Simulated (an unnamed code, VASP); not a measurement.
# Cross-check of TiS2 between VASP and the unnamed code, part 2 of 2

One calculation is typed for both programs; each brings its own data sets. How far apart do they land? The cell is taken from a series of runs on this material, whose earlier steps may have relaxed, scaled, displaced or heated it; both programs get it as it stands.

VASP 6.6.1 and the unnamed code.

So far: The starting structure; VASP: zone-centre phonons, PBE with D3(BJ).

**3. The unnamed code: zone-centre phonons, PBE with D3(BJ)**

Level of this step: the unnamed code beside VASP: Kohn-Sham DFT, plane waves, PBE with D3(BJ) (unnamed code).

The unnamed code runs on its PAW soft_1 files.

The same cell, functional, mesh and smearing now go to the unnamed code, which takes its cutoff from its data sets.

input.yaml

```yaml
crystal:
  lattice:
    - [3.2933469656, 0.0, 0.0]
    - [-1.6466734828, 2.8521221357, 0.0]
    - [0.0, 0.0, 5.5667520839]
  atoms:
    - { symbol: S, position: [0.3333333333, 0.6666666667, 0.2615056274] }
    - { symbol: S, position: [0.6666666667, 0.3333333333, 0.7384943726] }
    - { symbol: Ti, position: [0.0, 0.0, 0.0] }
kpoints:
  mp_grid: { grid: [15, 15, 8] }
hamiltonian:
  xc: pbe
  dispersion: d3bj
  pseudopotentials: { kind: paw, paw: { folder: soft_1 } }
scf:
  occupations: { method: methfessel_paxton, width: 0.2 }
output:
  eigenvalues: true
phonons:
  method: dfpt
```

Started as:

```sh
$ dft run input.yaml --threads 4 --pin off --max-ram 10240MiB --backend cpu --events-out ev --progress --plain --runs-dir out
```

Numbers of over 12 decimals in the logs are rounded to 6 here.

Log:

```text
Engine: dft, x86_64-unknown-linux-gnu
Pseudopotentials: kind: paw
Pseudopotential: S, paw, valence charge 6, recommended cutoff 420 eV (normal), soft_1/S.paw
Pseudopotential: Ti, paw, valence charge 12, recommended cutoff 420 eV (normal), soft_1/Ti.paw
Functional definition: PBE
  parameter kappa = 0.804
  parameter beta = 0.066725
  exchange = pbe_x(kappa = kappa, mu = beta*pi^2/3)
  correlation = pbe_c(beta = beta)
Crystal: 3 atoms, lattice volume = 52.289 Å³
Basis set: ecut = 420 eV, 1051 PW (Γ), exchange–correlation on 48×48×80 points (8 copies of the dense FFT grid, shifted against one another)
Bands: 16, of which v1, the nominal top of the filled ones, is band 12 counted from 1 (11 counted from 0)
Symmetry: 12 space group operations
k-points: 488 of 1800 (irreducible under 2 space group operations, time reversal used)
Non-local potential: S, projectors of the file, l = 0: 2, l = 1: 2, l = 2: 1
Non-local potential: Ti, projectors of the file, l = 0: 3, l = 1: 2, l = 2: 3, l = 3: 1
PAW form: soft (Blöchl's): semilocal exchange-correlation on the pseudo side does not see the compensation charge
PAW one-centre angular grid: S, 110 points (default); XC on 64 Gauss nodes
PAW one-centre angular grid: Ti, 590 points (default); XC on 64 Gauss nodes
Initial density: superposition of atomic densities (chi_scale 0.1, normalization cell, long waves kept (reshape's long-wave potential 0.06 eV rms))
Initial wavefunctions: pseudopotential atomic-orbital guess
Functional: x = pbe(κ = 0.804, μ = 0.219515), c = pbe(β = 0.066725)
SCF iter   1: F=—  HF=-4310.980957 eV  |F-HF|=—  |Δ(HF+E_count)|=         —  Δρ=1.05e-1  dr2=1.81e1  ethr=3.10e-3  ⟨swp⟩=5.4  Hψ=42026  notcnv=0
preconditioner: auto → Kerker (q_TF=auto, 2.396 Å⁻¹)  [metal: Δε(μ)=0.017 eV  Ē_g=6.634 eV  σ=0.200 eV  W_gap=0.07  n_scr=10 (ndim 8)  ℏωp=20.5 eV  f_vac=0.000  D(μ)=1.27/eV (n_scr^D=2)]
SCF iter   2: F=—  HF=-4309.624619 eV  |F-HF|=—  |Δ(HF+E_count)|=    1.36e0  S|Δr|=    0.00e0  Δρ=5.42e-2  dr2=5.98e0  ethr=3.10e-3  ⟨swp⟩=2.8  Hψ=14418  notcnv=0
SCF iter   3: F=—  HF=-4308.846278 eV  |F-HF|=—  |Δ(HF+E_count)|=   7.78e-1  S|Δr|=    0.00e0  Δρ=1.12e-2  dr2=2.25e-1  ethr=3.10e-3  ⟨swp⟩=3.2  Hψ=13714  notcnv=0
SCF iter   4: F=—  HF=-4308.816660 eV  |F-HF|=—  |Δ(HF+E_count)|=   2.96e-2  S|Δr|=    0.00e0  Δρ=4.11e-3  dr2=1.29e-2  ethr=9.35e-4  ⟨swp⟩=1.4  Hψ=11589  notcnv=0
SCF iter   5: F=—  HF=-4308.818018 eV  |F-HF|=—  |Δ(HF+E_count)|=   1.36e-3  S|Δr|=    0.00e0  Δρ=1.73e-3  dr2=2.22e-3  ethr=5.36e-5  ⟨swp⟩=2.1  Hψ=10947  notcnv=0
SCF iter   6: F=—  HF=-4308.818519 eV  |F-HF|=—  |Δ(HF+E_count)|=   5.01e-4  S|Δr|=    0.00e0  Δρ=5.17e-4  dr2=1.89e-4  ethr=9.25e-6  ⟨swp⟩=2.4  Hψ=11048  notcnv=0
SCF iter   7: F=—  HF=-4308.818551 eV  |F-HF|=—  |Δ(HF+E_count)|=   3.23e-5  S|Δr|=    0.00e0  Δρ=9.53e-5  dr2=7.32e-6  ethr=7.89e-7  ⟨swp⟩=2.4  Hψ=12593  notcnv=0
SCF iter   8: F=—  HF=-4308.818557 eV  |F-HF|=—  |Δ(HF+E_count)|=   5.76e-6  S|Δr|=    0.00e0  Δρ=2.14e-5  dr2=3.03e-7  ethr=3.05e-8  ⟨swp⟩=2.2  Hψ=11485  notcnv=0
SCF iter   9: F=—  HF=-4308.818557 eV  |F-HF|=—  |Δ(HF+E_count)|=   1.10e-7  S|Δr|=    0.00e0  Δρ=8.71e-6  dr2=5.70e-8  ethr=1.26e-9  ⟨swp⟩=2.1  Hψ=11316  notcnv=0
SCF iter  10: F=—  HF=-4308.818557 eV  |F-HF|=—  |Δ(HF+E_count)|=  9.72e-10  S|Δr|=    0.00e0  Δρ=9.64e-7  dr2=4.91e-10  ethr=2.38e-10  ⟨swp⟩=2.7  Hψ=11761  notcnv=0
SCF iter  11: F=—  HF=-4308.818557 eV  |F-HF|=—  |Δ(HF+E_count)|=  5.46e-10  S|Δr|=    0.00e0  Δρ=2.49e-7  dr2=3.30e-11  ethr=2.05e-12  ⟨swp⟩=2.3  Hψ=13867  notcnv=0
SCF iter  12: F=-4308.818557 eV  HF=-4308.818557 eV  |F-HF|=1.82e-12  |Δ(HF+E_count)|=  4.18e-11  S|Δr|=    0.00e0  Δρ=6.02e-8  dr2=2.29e-12  ethr=1.00e-12  ⟨swp⟩=7.4  Hψ=38237  notcnv=0
the search or the solves at the SCF's close seem to have found levels that the self-consistency loop had missed (the run counts 6). By its estimate they hold under 1e-12 electrons; where the run keeps them, the occupations were computed again with them
SCF 1 converged in 12 iterations: F = -4308.818557 eV  dr2 = 2.29e-12
  greatest PAW one-centre occupation: 0.999 electrons in one spin orbital (limit 2), on the Ti atom at site 2 (counted from 0), in its partial waves of l = 0
DFPT response loops at Γ: preconditioner auto → Kerker (q_TF=auto, 2.396 Å⁻¹) (partly filled bands, converged f_vac=0.002); β = 1.00, the filter's whole step (`scf.mixing.beta` (0.50) is not read by the response loops under this deck's `scf.mixing.preconditioner`; to damp them name `kerker` or `kerker_dos`, under which they read `scf.mixing.beta`, and type it under 1.00, their step now; both keys bind the ground state too); Broyden in place of MSR1
SCF converged after 12 iterations
Stability not checked: this state was not tested for a lower state beside it, because cold or Methfessel-Paxton smearing, or corrected tetrahedra, fill the levels in a way that the test cannot read (fill_not_monotonic; see scf.lower_state_search)
Free energy (F): -4308.818557 eV
Harris-Foulkes:  -4308.818557 eV  (|F-HF|=1.82e-12)
Internal energy: -4308.819649 eV  (E = F + TS)
E sigma→0 (E₀):  -4308.818830 eV
Entropy (-TS):   0.001093 eV (0.364 meV/atom)
Fermi energy:    9.054388 eV
--- Per-component energies (eV) ---
  E_band       = -184.676801
  E_kinetic    = 493.301325
  E_local      = -1527.857649  (includes V_loc(G=0)·N_el)
  E_nonlocal   = 128.577653
  E_hartree    = 612.760600
  E_xc         = -295.467015
  E_vxc        = -312.916008  (∫ρ·V_xc dr)
  E_paw        = -2258.223014  (= ΣΔE_a)
  E_vpaw       = -191.303253  (= ΣTr[D̂ρ^β])
  E_aug_tail   = -0.000075  (compensation charges beyond the density's cutoff)
  E_ewald      = -1460.640954
  E_disp       = -1.270522  (pairwise vdW)
  E_smearing   = 0.001093  (= −TS)
  E_closure    = 0.000000  (closes the sum)
  Σ components = -4308.818557   (vs F -4308.818557, Δ=0.00e0)
--- Band table (eV; the first three rows and the last of 488) ---
  k-point 0: bands = [... 8 lower, 6.4522, 9.1603, 9.4210, 9.4210, 9.7257, 9.7257, 9.8567, 12.6534]
  k-point 1: bands = [... 8 lower, 6.4613, 8.6308, 9.3796, 9.3796, 9.7228, 9.7228, 10.1710, 12.7174]
  k-point 2: bands = [... 8 lower, 6.4836, 7.7302, 9.2847, 9.2847, 9.7141, 9.7141, 10.4908, 12.8713]
  k-point 487: bands = [... 8 lower, 5.5924, 6.0045, 6.3644, 7.1955, 10.2010, 10.8172, 11.2303, 12.1548]
--- Phonons (Γ-DFPT): 4 representative perturbations + reference, on 488 of 1800 k-points (Σ response iterations 12) ---
  k mesh reduced under 2 symmetry operations, with k and −k counted as one. Each operation leaves every solved perturbation unchanged. A smaller set is not used because it would not reduce the number of displacements times k-points to solve
  ASR residual: 1.828e-5 → 0.000e0 eV/Å²; symmetrization residual: 6.862e-6 eV/Å²
  pairwise dispersion correction: d3bj (s6 = 1.0, s8 = 0.7875, a1 = 0.4289, a2_bohr = 4.4407), with the weights of each atom's references fixed at the reference crystal's, and the forces and stress that the weights' published response gives there kept as a pressure on the atom's counted neighbours (hamiltonian.dispersion)
  ASR residual per site (eV/Å²): 1.83e-5 1.83e-5 1.56e-5
  Γ frequencies (cm⁻¹): 0.00 0.00 0.00 184.44 184.44 244.36 244.36 349.14 396.82
  non-analytic LO–TO correction: not included (Born effective charges unavailable; polar crystals: no LO–TO splitting at Γ)
```

It took 1.8 min on 4 threads of Intel Xeon at 2.50GHz (Skylake/Cascade Lake), shared host; peak memory 1.5 GiB.

**4. Comparison**

Known differences besides the potentials themselves: the cutoff is 420 eV in the unnamed code and 500 eV in VASP; the unnamed code takes the dispersion share of the force constants at frozen C6 weights, VASP differentiates the full forces; VASP uses finite displacements, the unnamed code perturbation theory. Total energies have different zeros and are not compared.

The two programs side by side:

| quantity | unnamed code | VASP | difference |
| --- | --- | --- | --- |
| optical mode 1 to 2 (cm⁻¹) | 184.4 | 185.0 | -0.30 % |
| optical mode 3 to 4 (cm⁻¹) | 244.4 | 244.4 | -0.04 % |
| optical mode 5 (cm⁻¹) | 349.1 | 349.3 | -0.05 % |
| optical mode 6 (cm⁻¹) | 396.8 | 398.0 | -0.29 % |

Modes are paired by rising frequency, not by their patterns, so a pair may set unlike modes beside each other; they are those without the splitting of longitudinal modes.

**5. Outcome**

| Item | Value |
| --- | --- |
| r.m.s. difference of the optical zone-centre modes, each program's sorted by frequency (zone-centre phonons, PBE with D3(BJ)) | 0.57 cm⁻¹ |

**Reading.** The r.m.s. difference of the optical zone-centre modes, each program's sorted by frequency is 0.57 cm⁻¹ (zone-centre phonons, PBE with D3(BJ)). Such differences can come from data sets, numerical settings and the points named under the comparisons, not from the functional's error against experiment.

[Lines on the potential files, build, host, timing and source positions are cut from VASP's logs without a mark.]

[Logs are printed without paths, hosts, clocks, repeated set-up lines and the standing remarks that a program may print on its own settings, such as how far it seeks lower states.]

[Hosts, paths, dates, database ids (printed as entryN), source tags and the programs' standing remarks are cut or masked in the printed files.]

[VASP runs that did not converge can be left out without a line of their own.]
